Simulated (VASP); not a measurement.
# CaS (Oldhamite): pressure against volume scale, fitted and tested on a withheld row

The database entry behind the starting cell differs from later determinations by our own check (0.1 to 0.3 % short, probably kX units), so it need not match the best structure at ambient conditions.

System: CaS (Oldhamite), 1 Ca and 1 S in the cell, space group Fm-3m. From the study “CaS (Oldhamite): thermal expansion”.

Method: PBEsol; plane waves and PAW (Ca_sv, S) (VASP 6.6.1). Settings shared by all rows: PAW datasets (Ca_sv, S), PAW release PBE 64, 10×10×10 k-mesh, ENCUT 400 eV, ISMEAR 0, SIGMA 0.05 eV. Phonon-phonon terms beyond the change with volume are left out, and the supercell is small, so the curves are least sure at high temperature.

Computed values, one withheld:

```csv
volume scale,pressure (GPa)
0.98,1.302
1,0.006
1.02,-1.164
1.04,-2.218
1.06,-3.170
1.08,?
```

**Question.** What pressure should the row at volume scale = 1.08 hold? Fit a suitable law to the other rows.

**Law.** The bulk modulus is B = −dP/d ln V, and it changes with volume, so the pressure is fitted as a parabola in u = ln(V/1.04). In symbols, P = c0 + c1 u + c2 u², with pressure in GPa.

**Fit.** Least squares on 5 rows gives c0 = -2.22054, c1 = -52.0817 and c2 = 120.821.

```
volume scale          u  computed      fit  computed − fit
        0.98  -0.059423     1.302   1.3010          0.0010
           1  -0.039221     0.006   0.0080         -0.0020
        1.02  -0.019418    -1.164  -1.1637         -0.0003
        1.04          0    -2.218  -2.2205          0.0025
        1.06   0.019048    -3.170  -3.1688         -0.0012
```

At V = 1.04, where u = 0, the slope gives B = −dP/d ln V = 52.1 GPa. The fit crosses zero pressure at u = -0.0391, V = 1.

**Prediction.** At volume scale = 1.08, u = 0.03774, so the law predicts -4.0140 GPa. The computed value is -4.028 GPa, 0.0140 below the prediction (0.3 % of it). The row lies beyond the fitted rows, so this is an extrapolation. The miss is 8.6 times the rms residual of the fit, 0.0016.

Wall times in the study that this comes from, which may hold more runs than are used here (VASP, cell relaxation, PBEsol, CaS, 2 atoms, k-mesh 10×10×10, cutoff 400 eV): 6 runs, 2.6 to 4 s each, on 12 MPI ranks of Intel Xeon 6975P-C (Granite Rapids), shared host.

[Lines on the potential files, build, host, timing and source positions are cut from VASP's logs without a mark.]

[Logs are printed without paths, hosts, clocks, repeated set-up lines and the standing remarks that a program may print on its own settings, such as how far it seeks lower states.]

[Hosts, paths, dates, database ids (printed as entryN), source tags and the programs' standing remarks are cut or masked in the printed files.]

[In band tables of VASP the shares of atoms and orbitals are scaled to a sum of 1 inside the atoms' spheres.]
